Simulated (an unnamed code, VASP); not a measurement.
## CsAu in VASP and in the unnamed code

```
CELL_PARAMETERS angstrom
4.37288 0.00000 0.00000
0.00000 4.37288 0.00000
0.00000 0.00000 4.37288
ATOMIC_POSITIONS crystal
Cs 0.50000 0.50000 0.50000
Au 0.00000 0.00000 0.00000
```

Alike in both runs: functional PBE; k mesh 6 × 6 × 6; occupations gaussian, width 0.02 eV; no spin polarisation.

The unnamed code relaxed the structure, and its values are those at the end. VASP's run is a single point on that final structure, the one shown.

```csv
,VASP,unnamed code
version,VASP 6.6.1,unnamed code
potentials or method,"VASP PAW PBE potentials, release 64 (Cs_sv, Au)","scalar-relativistic, plane waves, PAW"
plane-wave cutoff (eV),520,420
valence electrons in the cell,20,28
```

|  | VASP | unnamed code | unnamed code less VASP |
| --- | --- | --- | --- |
| gap on the k mesh at the Fermi level (eV) | 1.07 | 1.08 | +0.016 |
| least direct gap on the mesh (eV) | 1.77 | 1.78 | +0.016 |
| pressure (GPa) | 0.0 | 0.0 | -0.02 |

The two sets of potentials don't hold the same shells in valence.

Caveats: spin-orbit coupling is left out, which moves the levels of the heavy elements. A k mesh can miss the band edges.

Run times:

|  | VASP | unnamed code |
| --- | --- | --- |
| wall time | not given | 11 s |
| run on | 1 core | 1 thread |
| processor | Intel Xeon Platinum 8375C (Ice Lake) | Arm Neoverse V1 |
| launch command | `mpirun -np 1 vasp_std > vasp.out` | `dft run input.yaml --threads 1 --pin off --max-ram 2560MiB --backend cpu --events-out ev --progress --plain --runs-dir out` |

Each run was timed once on a shared host, so it is rough. The unnamed code's time covers its whole relaxation, of 5 steps. The unnamed code was a development build.
